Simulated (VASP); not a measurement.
## CoIr: equation of state with PBE

CoIr:

```
CELL_PARAMETERS angstrom
2.67464 0.00000 0.00000
-1.33732 2.31631 0.00000
0.00000 0.00000 4.10252
ATOMIC_POSITIONS crystal
Ir 0.66667 0.33333 0.50000
Co 0.00000 0.00000 0.00000
```

The cell comes from a database or a generator and needn't be the stable form of this composition.

```yaml
Program: VASP 6.6.1
Task: equation of state
Functional: PBE
Potentials_or_basis: VASP PAW PBE potentials, release 64 (Ir, Co)
Cutoff: 520 eV
k_mesh: 11 × 11 × 7
Occupations: fermi-dirac, width 0.05 eV
Spin: collinear spin, ferromagnetic start
Starting_moments: "[0.6, 2.0] μB"
Further_INCAR_settings: ALGO = Normal; EDIFF = 1e-07; NBANDS = 20
```

```yaml
Equilibrium_volume: 12.99 Å³/atom
Bulk_modulus_at_fixed_shape_and_positions: 242 GPa
Pressure_derivative_of_the_bulk_modulus: "4.0 (rough: it moves with the points fitted)"
```

Energy against volume, from the lowest point:
```
volume (Å³/atom)  energy (meV/atom)
          11.946              73.15
          12.200              40.36
          12.454              18.07
          12.708               4.85
          12.962               0.00
          13.216               2.81
          13.471              12.50
```

All runs of the series together: 3.8 min on 1 thread of Intel(R) Xeon(R) 6975P-C (Granite Rapids) (shared host).

Caveat: the cell was scaled at fixed shape and fractional positions, which overstates the stiffness of a crystal with free parameters, most of all of layers and chains. The run has no spin-orbit coupling, so splittings on Ir are missing.
